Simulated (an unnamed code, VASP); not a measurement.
# Cross-check of AlP between VASP and the unnamed code

Aim: how closely do two programs agree when they are given the same cell, functional and k mesh? The cell is taken from a series of runs on this material, whose earlier steps may have relaxed, scaled, displaced or heated it; both programs get it as it stands.

Calculated with the unnamed code; plane waves, with VASP 6.6.1 beside it; LDA.

### 1. Starting point

The structure is trigonal, space group R3m (No. 160). Conventional cell: a = 3.919 Å, b = 3.919 Å, c = 9.308 Å, α = 90.00°, β = 90.00°, γ = 120.00°. Al has 4 P at 2.36 to 2.38 Å nearest. P has 4 Al at 2.36 to 2.38 Å nearest. Farther neighbours are not listed.

Structure file:

```xyz
2
Lattice="-0.0562 2.7151 2.7151 2.7151 -0.0562 2.7151 2.7151 2.7151 -0.0562" Properties=species:S:1:pos:R:3 pbc="T T T"
Al    0.0083    0.0083    0.0083
P     4.0223    4.0223    4.0223
```

### 2. VASP: zone-centre phonons, LDA, pair 1

Second derivatives magnify differences that forces hide, and they need a tight electronic threshold.

Lines of VASP's logs that name or quote its potential files are left out.

The input, INCAR:

```
SYSTEM = AlP
PREC = Accurate
ENCUT = 500
EDIFF = 1E-08
NELM = 120
ISMEAR = 0
SIGMA = 0.01
LREAL = .FALSE.
ALGO = Normal
GGA = CA
NBANDS = 10
LORBIT = 11
LWAVE = .FALSE.
LCHARG = .FALSE.
ISIF = 2
IBRION = 8
LEPSILON = .TRUE.
LASPH = .TRUE.
GGA_COMPAT = .FALSE.
EFERMI = MIDGAP
KPAR = 2
```

The input, POSCAR:

```
AlP
1.0
   -0.0561564856      2.7151315060      2.7151315060
    2.7151315060     -0.0561564856      2.7151315060
    2.7151315060      2.7151315060     -0.0561564856
Al P
1 1
Direct
    0.0015383923      0.0015383923      0.0015383923
    0.7484616077      0.7484616077      0.7484616077
```

The input, KPOINTS:

```
Automatic mesh
0
Gamma
12 12 12
0 0 0
```

The projector-augmented-wave data sets are Al and P (LDA family, release 64).

Started as:

```console
$ mpirun -np 2 vasp_std
```

Numbers of over 12 decimals in the logs are rounded to 6 here.

Log:

```text
[banner, memory and clock lines left out]
running    2 mpi-ranks, on    1 nodes
 distrk:  each k-point on    1 cores,    2 groups
 distr:  one band on    1 cores,    1 groups

 POSCAR found type information on POSCAR AlP
 POSCAR found :  2 types and       2 ions
 LDA part: xc-table for (Slater(with rela. corr.)+CA(PZ))
 , standard interpolation
 POSCAR, INCAR and KPOINTS ok, starting setup
 FFT: planning ... GRIDC
 FFT: planning ... GRID_SOFT
 FFT: planning ... GRID
 WAVECAR not read
 entering main loop
       N       E                     dE             d eps       ncg     rms          rms(c)
DAV:   1     0.101040238316E+02    0.10104E+02   -0.30870E+03  3836   0.590E+02
DAV:   2    -0.109955047959E+02   -0.21100E+02   -0.20060E+02  4978   0.898E+01
DAV:   3    -0.118155977625E+02   -0.82009E+00   -0.81888E+00  4774   0.180E+01
DAV:   4    -0.118217079381E+02   -0.61102E-02   -0.61095E-02  4564   0.185E+00
DAV:   5    -0.118217832583E+02   -0.75320E-04   -0.75319E-04  4770   0.191E-01    0.457E+00
DAV:   6    -0.114625140489E+02    0.35927E+00   -0.74094E-01  4202   0.335E+00    0.283E+00
DAV:   7    -0.114004290136E+02    0.62085E-01   -0.22268E-01  4756   0.199E+00    0.142E+00
DAV:   8    -0.113952124453E+02    0.52166E-02   -0.17761E-02  4084   0.652E-01    0.195E-01
DAV:   9    -0.113950411319E+02    0.17131E-03   -0.12433E-03  4204   0.188E-01    0.648E-02
DAV:  10    -0.113950568777E+02   -0.15746E-04   -0.48038E-05  4396   0.392E-02    0.174E-02
DAV:  11    -0.113950590769E+02   -0.21993E-05   -0.50990E-06  4512   0.133E-02    0.120E-02
DAV:  12    -0.113950588865E+02    0.19044E-06   -0.90198E-07  4272   0.437E-03    0.194E-03
DAV:  13    -0.113950588974E+02   -0.10931E-07   -0.52892E-08  4266   0.145E-03    0.304E-04
DAV:  14    -0.113950588977E+02   -0.25409E-09   -0.79321E-09  2246   0.419E-04
   1 F= -.11395059E+02 E0= -.11395059E+02  d E =0.000000E+00
 Linear response reoptimize wavefunctions to high precision
DAV:   1    -0.113950588975E+02    0.19872E-09   -0.14637E-09  3130   0.203E-04
DAV:   2    -0.113950588975E+02   -0.20123E-10   -0.91760E-11  2036   0.700E-05
 Linear response G [H, r] |phi>, progress :
  Direction:   1
       N       E                     dE             d eps       ncg     rms
RMM:   1    -0.405713798558E+02   -0.40571E+02   -0.61451E+00  9786   0.432E+01
RMM:   2    -0.298650350655E+02    0.10706E+02   -0.42162E+00  6285   0.121E+01
RMM:   3    -0.298366006591E+02    0.28434E-01   -0.12292E-01  6333   0.211E+00
RMM:   4    -0.298356905770E+02    0.91008E-03   -0.21680E-03  6654   0.335E-01
RMM:   5    -0.298357215360E+02   -0.30959E-04   -0.88775E-05  6628   0.586E-02
RMM:   6    -0.298357221407E+02   -0.60475E-06   -0.39533E-06  6842   0.118E-02
RMM:   7    -0.298357221917E+02   -0.50928E-07   -0.46886E-07  6792   0.232E-03
RMM:   8    -0.298357220780E+02    0.11368E-06   -0.49233E-07  7007   0.528E-04
RMM:   9    -0.298357222349E+02   -0.15695E-06   -0.17714E-06  5811   0.138E-04
RMM:  10    -0.298357222218E+02    0.13136E-07   -0.34728E-07  4564   0.631E-05
RMM:  11    -0.298357222218E+02   -0.10026E-10   -0.11275E-06  3550   0.500E-05
RMM:  12    -0.298357222212E+02    0.57562E-09    0.40360E-07  2922   0.494E-05
RMM:  13    -0.298357222215E+02   -0.23761E-09    0.65554E-07  2377   0.493E-05
RMM:  14    -0.298357222214E+02    0.82562E-10    0.70204E-07  2052   0.492E-05
 Linear response G [H, r] |phi>, progress :
  Direction:   2
       N       E                     dE             d eps       ncg     rms
RMM:   1    -0.434513955917E+02   -0.43451E+02   -0.57818E+01  9859   0.423E+01
RMM:   2    -0.333942512351E+02    0.10057E+02   -0.31277E+00  6265   0.115E+01
RMM:   3    -0.334153560926E+02   -0.21105E-01   -0.64411E-02  6360   0.192E+00
RMM:   4    -0.334173060608E+02   -0.19500E-02    0.10407E-03  6650   0.309E-01
RMM:   5    -0.334175752801E+02   -0.26922E-03    0.35742E-04  6633   0.547E-02
RMM:   6    -0.334176120876E+02   -0.36807E-04    0.66156E-05  6891   0.109E-02
RMM:   7    -0.334176181168E+02   -0.60292E-05    0.87918E-06  6819   0.218E-03
RMM:   8    -0.334176190838E+02   -0.96703E-06   -0.55603E-06  7112   0.494E-04
RMM:   9    -0.334176186193E+02    0.46448E-06   -0.13590E-06  5796   0.132E-04
RMM:  10    -0.334176186400E+02   -0.20703E-07    0.54941E-07  4428   0.619E-05
RMM:  11    -0.334176186397E+02    0.32868E-09    0.15608E-06  3558   0.502E-05
RMM:  12    -0.334176186397E+02    0.47265E-10    0.14993E-07  3009   0.496E-05
RMM:  13    -0.334176186396E+02    0.91759E-10    0.13810E-07  2439   0.495E-05
RMM:  14    -0.334176186400E+02   -0.40426E-09    0.30948E-07  2093   0.494E-05
 Linear response G [H, r] |phi>, progress :
  Direction:   3
       N       E                     dE             d eps       ncg     rms
RMM:   1    -0.275900947759E+02   -0.27590E+02    0.11124E+02  9635   0.421E+01
RMM:   2    -0.227754466941E+02    0.48146E+01   -0.38102E+00  6268   0.113E+01
RMM:   3    -0.227497901129E+02    0.25657E-01   -0.10677E-01  6318   0.211E+00
[...]
RMM:   6    -0.227511749551E+02   -0.38281E-04    0.66602E-05  6886   0.127E-02
RMM:   7    -0.227511810332E+02   -0.60781E-05    0.13884E-05  6811   0.254E-03
RMM:   8    -0.227511818763E+02   -0.84307E-06    0.39583E-07  6945   0.596E-04
RMM:   9    -0.227511814358E+02    0.44049E-06    0.80838E-07  6045   0.157E-04
[...]
RMM:   2    -0.937481900706E+00   -0.33094E-01   -0.13919E-02 15719   0.685E-01    0.147E+00
RMM:   3    -0.876718241615E+00    0.60764E-01   -0.43459E-02 15598   0.900E-01    0.758E-01
RMM:   4    -0.893409918274E+00   -0.16692E-01   -0.27589E-02 15811   0.752E-01    0.202E-01
RMM:   5    -0.908044020754E+00   -0.14634E-01   -0.11021E-03 15713   0.201E-01    0.497E-02
RMM:   6    -0.908372646354E+00   -0.32863E-03   -0.33108E-05 16383   0.351E-02    0.276E-02
RMM:   7    -0.908816660378E+00   -0.44401E-03   -0.21669E-06 16267   0.930E-03    0.204E-03
RMM:   8    -0.908858210625E+00   -0.41550E-04   -0.19970E-07 17057   0.202E-03    0.487E-04
RMM:   9    -0.908859180385E+00   -0.96976E-06   -0.33403E-08 16951   0.600E-04    0.263E-04
RMM:  10    -0.908861601902E+00   -0.24215E-05   -0.36033E-08 16745   0.226E-04    0.267E-05
RMM:  11    -0.908861236238E+00    0.36566E-06   -0.37701E-08 12027   0.424E-05    0.260E-05
RMM:  12    -0.908861221894E+00    0.14344E-07   -0.11205E-08  6780   0.359E-05    0.156E-06
 change of polarisation eV/A/(eV/A) component  1 :     1.694     0.287    -0.317
 dielectric tensor                  component  1 :     8.428     1.259    -1.390
 Linear response to external field, progress :
  Direction:   2
       N       E                     dE             d eps       ncg     rms          rms(c)
RMM:   1    -0.904423763954E+00   -0.90442E+00   -0.37628E+00 22066   0.335E+00
RMM:   2    -0.937481815874E+00   -0.33058E-01   -0.13921E-02 15720   0.685E-01    0.147E+00
RMM:   3    -0.876716898274E+00    0.60765E-01   -0.43461E-02 15595   0.900E-01    0.758E-01
RMM:   4    -0.893409539787E+00   -0.16693E-01   -0.27588E-02 15809   0.752E-01    0.202E-01
RMM:   5    -0.908042267514E+00   -0.14633E-01   -0.11024E-03 15718   0.201E-01    0.497E-02
RMM:   6    -0.908372168922E+00   -0.32990E-03   -0.33216E-05 16390   0.351E-02    0.276E-02
RMM:   7    -0.908815963431E+00   -0.44379E-03   -0.22296E-06 16257   0.929E-03    0.206E-03
RMM:   8    -0.908857744460E+00   -0.41781E-04   -0.16841E-07 17051   0.201E-03    0.489E-04
RMM:   9    -0.908858696948E+00   -0.95249E-06   -0.26342E-08 16933   0.603E-04    0.263E-04
RMM:  10    -0.908861111571E+00   -0.24146E-05   -0.57032E-08 16784   0.228E-04    0.265E-05
RMM:  11    -0.908860754117E+00    0.35745E-06   -0.23211E-08 12003   0.423E-05    0.256E-05
RMM:  12    -0.908860739633E+00    0.14484E-07    0.11872E-08  6696   0.360E-05    0.155E-06
 change of polarisation eV/A/(eV/A) component  2 :     0.148     1.694    -0.178
 dielectric tensor                  component  2 :     0.649     8.428    -0.780
 Linear response to external field, progress :
  Direction:   3
       N       E                     dE             d eps       ncg     rms          rms(c)
RMM:   1    -0.904420553602E+00   -0.90442E+00   -0.37628E+00 22066   0.335E+00
RMM:   2    -0.937481734701E+00   -0.33061E-01   -0.13919E-02 15721   0.685E-01    0.147E+00
RMM:   3    -0.876718275114E+00    0.60763E-01   -0.43461E-02 15599   0.900E-01    0.758E-01
RMM:   4    -0.893410438365E+00   -0.16692E-01   -0.27593E-02 15812   0.752E-01    0.202E-01
RMM:   5    -0.908043741467E+00   -0.14633E-01   -0.11013E-03 15711   0.201E-01    0.497E-02
RMM:   6    -0.908372664484E+00   -0.32892E-03   -0.33329E-05 16388   0.351E-02    0.276E-02
RMM:   7    -0.908816644712E+00   -0.44398E-03   -0.22424E-06 16261   0.930E-03    0.204E-03
RMM:   8    -0.908858234375E+00   -0.41590E-04   -0.20003E-07 17037   0.202E-03    0.487E-04
RMM:   9    -0.908859196125E+00   -0.96175E-06   -0.38521E-08 16965   0.601E-04    0.263E-04
RMM:  10    -0.908861615817E+00   -0.24197E-05   -0.48118E-08 16769   0.226E-04    0.267E-05
RMM:  11    -0.908861252468E+00    0.36335E-06   -0.64574E-08 12018   0.424E-05    0.260E-05
RMM:  12    -0.908861238186E+00    0.14282E-07   -0.23941E-08  6662   0.358E-05    0.155E-06
 change of polarisation eV/A/(eV/A) component  3 :     0.286    -0.316     1.694
 dielectric tensor                  component  3 :     1.256    -1.387     8.428
 Linear response DOF=           2
 Linear response progress:
  Degree of freedom:   1/  2
       N       E                     dE             d eps       ncg     rms          rms(c)
RMM:   1    -0.707296757681E-02   -0.70730E-02   -0.72752E-04 23058   0.567E-01
RMM:   2    -0.588285714122E-02    0.11901E-02   -0.45942E-04 14804   0.137E-01    0.664E-02
RMM:   3    -0.581550543001E-02    0.67352E-04   -0.16589E-05 15730   0.287E-02    0.393E-02
RMM:   4    -0.580079524749E-02    0.14710E-04   -0.11720E-05 15322   0.257E-02    0.576E-03
RMM:   5    -0.579137335633E-02    0.94219E-05   -0.20261E-06 16028   0.606E-03    0.892E-04
RMM:   6    -0.578926291380E-02    0.21104E-05    0.60288E-08 16282   0.105E-03    0.410E-04
RMM:   7    -0.578781417651E-02    0.14487E-05    0.20670E-07 16205   0.371E-04    0.782E-05
RMM:   8    -0.578780039437E-02    0.13782E-07   -0.74803E-09 16497   0.707E-05    0.315E-05
RMM:   9    -0.578780557861E-02   -0.51842E-08    0.84174E-09 16634   0.249E-05    0.393E-06
 first order change of Fermi-energy   0.76251E+00
 force on displaced ion       1 direction 1 :  -9.584  -0.147  -0.147
 Born effective charge ion    1 direction 1 :   2.232  -0.028  -0.028
 Linear response progress:
  Degree of freedom:   2/  2
       N       E                     dE             d eps       ncg     rms          rms(c)
RMM:   1    -0.500327358410E-01   -0.50033E-01    0.40860E-02 22654   0.148E+00
RMM:   2    -0.489273225353E-01    0.11054E-02   -0.93998E-04 14751   0.215E-01    0.113E-01
RMM:   3    -0.491807204164E-01   -0.25340E-03   -0.12558E-04 15338   0.576E-02    0.598E-02
RMM:   4    -0.496165571590E-01   -0.43584E-03   -0.88838E-05 15372   0.434E-02    0.136E-02
RMM:   5    -0.496075479984E-01    0.90092E-05   -0.30890E-06 15956   0.132E-02    0.581E-03
RMM:   6    -0.496083071836E-01   -0.75919E-06    0.10275E-07 16432   0.184E-03    0.485E-03
RMM:   7    -0.496109795786E-01   -0.26724E-05   -0.10959E-07 16140   0.963E-04    0.781E-04
RMM:   8    -0.496103041770E-01    0.67540E-06    0.12737E-08 16597   0.181E-04    0.142E-04
RMM:   9    -0.496101984089E-01    0.10577E-06    0.49390E-09 16738   0.350E-05    0.239E-05
RMM:  10    -0.496102003734E-01   -0.19645E-08   -0.53022E-09 17021   0.845E-06    0.105E-05
 first order change of Fermi-energy  -0.76211E+00
 force on displaced ion       2 direction 1 :  -9.585  -0.147  -0.147
 Born effective charge ion    2 direction 1 :  -2.235   0.028   0.028
 Born effective charges drift removed
 Linear response finished
```

OUTCAR, selected parts (step 2):

```text
ion  position               nearest neighbor table
   1  0.002  0.002  0.002-   2 2.36   2 2.38   2 2.38   2 2.38
   2  0.748  0.748  0.748-   1 2.36   1 2.38   1 2.38   1 2.38

  LATTYP: Found a trigonal (rhomboedric) cell.
 ALAT       =     3.8401864200
 COS(alpha) =     0.4792147147

 Subroutine GETGRP returns: Found  6 space group operations
 (whereof  6 operations were pure point group operations)

The static configuration has the point symmetry C_3v.

 Found    189 irreducible k-points:

   k-points           NKPTS =    189   k-points in BZ     NKDIM =    189   number of bands    NBANDS=     10

   dimension x,y,z NGX =    28 NGY =   28 NGZ =   28
   dimension x,y,z NGXF=    56 NGYF=   56 NGZF=   56

   ENCUT  =  500.0 eV  36.75 Ry    6.06 a.u.   7.00  7.00  7.00*2*pi/ulx,y,z

   NELECT =       8.0000    total number of electrons

 k-points in reciprocal lattice and weights: Automatic mesh
   0.00000000  0.00000000  0.00000000       0.001
   0.08333333 -0.00000000 -0.00000000       0.003
   0.16666667  0.00000000  0.00000000       0.003
   0.25000000 -0.00000000 -0.00000000       0.003
   0.33333333 -0.00000000 -0.00000000       0.003
   0.41666667 -0.00000000 -0.00000000       0.003
   0.50000000 -0.00000000 -0.00000000       0.002
   0.08333333  0.08333333 -0.00000000       0.003
   0.16666667  0.08333333  0.00000000       0.007
[...]
-0.41666667  0.50000000  0.41666667       0.003
   0.50000000  0.50000000  0.50000000       0.001

 average (electrostatic) potential at core
       1 -73.4428       2 -83.9048

  Total       -0.6170608     -0.6170608     -0.6170608      0.3156913      0.3156913      0.3156913
  in kB      -23.9534973    -23.9534973    -23.9534973     12.2547252     12.2547252     12.2547252
  external PRESSURE =     -23.9534973 kB  Pullay stress =       0.0000000 kB

  energy-cutoff  :      500.00
  volume of cell :       41.27
      direct lattice vectors                 reciprocal lattice vectors
    -0.056156486  2.715131506  2.715131506    -0.178536216  0.182306830  0.182306830
     2.715131506 -0.056156486  2.715131506     0.182306830 -0.178536216  0.182306830
     2.715131506  2.715131506 -0.056156486     0.182306830  0.182306830 -0.178536216

 POSITION                                       TOTAL-FORCE (eV/Angst)
 -----------------------------------------------------------------------------------
      0.00827      0.00827      0.00827         0.000909      0.000909      0.000909
      4.02231      4.02231      4.02231        -0.000909     -0.000909     -0.000909
 -----------------------------------------------------------------------------------
    total drift:                                0.000039      0.000039      0.000039

 MACROSCOPIC STATIC DIELECTRIC TENSOR (including local field effects in DFT)
 ------------------------------------------------------
           8.428454    -0.065497    -0.065497
          -0.065497     8.428454    -0.065497
          -0.065497    -0.065497     8.428454
 ------------------------------------------------------

 PIEZOELECTRIC TENSOR (including local field effects)  for field in x, y, z        (C/m^2)
          XX          YY          ZZ          XY          YZ          ZX
  --------------------------------------------------------------------------------
  x     0.02590    -0.02505    -0.02505    -0.00607     0.68289    -0.00607
  y    -0.02505     0.02590    -0.02505    -0.00607    -0.00607     0.68289
  z    -0.02505    -0.02505     0.02590     0.68289    -0.00607    -0.00607

 BORN EFFECTIVE CHARGES (including local field effects) (in |e|, cummulative output)
 ---------------------------------------------------------------------------------
 ion    1
    1     2.23348    -0.02774    -0.02774
    2    -0.02774     2.23348    -0.02774
    3    -0.02774    -0.02774     2.23348
 ion    2
    1    -2.23348     0.02774     0.02774
    2     0.02774    -2.23348     0.02774
    3     0.02774     0.02774    -2.23348

 Eigenvectors and eigenvalues of the dynamical matrix
 ----------------------------------------------------

   1 f  =   12.939367 THz    81.300442 2PiTHz  431.610831 cm-1    53.512899 meV
             X         Y         Z           dx          dy          dz
      0.008267  0.008267  0.008267     0.422076    0.422076    0.422076
      4.022312  4.022312  4.022312    -0.393936   -0.393936   -0.393936

   2 f  =   12.647554 THz    79.466928 2PiTHz  421.877006 cm-1    52.306059 meV
             X         Y         Z           dx          dy          dz
      0.008267  0.008267  0.008267    -0.516923    0.516923    0.000000
      4.022312  4.022312  4.022312     0.482484   -0.482484    0.000000

   3 f  =   12.647554 THz    79.466928 2PiTHz  421.877006 cm-1    52.306059 meV
             X         Y         Z           dx          dy          dz
      0.008267  0.008267  0.008267     0.298445    0.298445   -0.596891
      4.022312  4.022312  4.022312    -0.278562   -0.278562    0.557125

   4 f/i=    0.000063 THz     0.000393 2PiTHz    0.002087 cm-1     0.000259 meV
             X         Y         Z           dx          dy          dz
      0.008267  0.008267  0.008267     0.393936    0.393936    0.393936
      4.022312  4.022312  4.022312     0.422076    0.422076    0.422076

   5 f/i=    0.000397 THz     0.002497 2PiTHz    0.013257 cm-1     0.001644 meV
             X         Y         Z           dx          dy          dz
      0.008267  0.008267  0.008267    -0.074338   -0.441001    0.515339
      4.022312  4.022312  4.022312    -0.079644   -0.472478    0.552122

   6 f/i=    0.000397 THz     0.002497 2PiTHz    0.013257 cm-1     0.001644 meV
             X         Y         Z           dx          dy          dz
      0.008267  0.008267  0.008267    -0.552143    0.340450    0.211693
      4.022312  4.022312  4.022312    -0.591553    0.364750    0.226803

 MACROSCOPIC STATIC DIELECTRIC TENSOR IONIC CONTRIBUTION
 ------------------------------------------------------
           2.285260    -0.089968    -0.089968
          -0.089968     2.285260    -0.089968
          -0.089968    -0.089968     2.285260
 ------------------------------------------------------

 ELASTIC MODULI CONTR FROM IONIC RELAXATION (kBar)
 Direction    XX          YY          ZZ          XY          YZ          ZX
 --------------------------------------------------------------------------------
 XX          -3.1038     -2.6918     -2.6918    -12.5779    -21.6627    -12.9717
 YY          -2.6918     -3.1038     -2.6918    -12.9717    -12.5779    -21.6627
 ZZ          -2.6918     -2.6918     -3.1038    -21.6627    -12.9717    -12.5779
 XY         -12.5779    -12.9717    -21.6627   -215.5501    -23.5379    -23.5379
 YZ         -21.6627    -12.5779    -12.9717    -23.5379   -215.5501    -23.5379
 ZX         -12.9717    -21.6627    -12.5779    -23.5379    -23.5379   -215.5501
 --------------------------------------------------------------------------------

 PIEZOELECTRIC TENSOR IONIC CONTR  for field in x, y, z        (C/m^2)
          XX          YY          ZZ          XY          YZ          ZX
  --------------------------------------------------------------------------------
  x    -0.06155    -0.03212    -0.03212    -0.00749    -0.65656    -0.03563
  y    -0.03212    -0.06155    -0.03212    -0.03563    -0.00749    -0.65656
  z    -0.03212    -0.03212    -0.06155    -0.65656    -0.03563    -0.00749
```

[end of part 1 of 3]

[Lines on the potential files, build, host, timing and source positions are cut from VASP's logs without a mark.]

[Logs are printed without paths, hosts, clocks, repeated set-up lines and the standing remarks that a program may print on its own settings, such as how far it seeks lower states.]

[Hosts, paths, dates, database ids (printed as entryN), source tags and the programs' standing remarks are cut or masked in the printed files.]

[VASP runs that did not converge can be left out without a line of their own.]
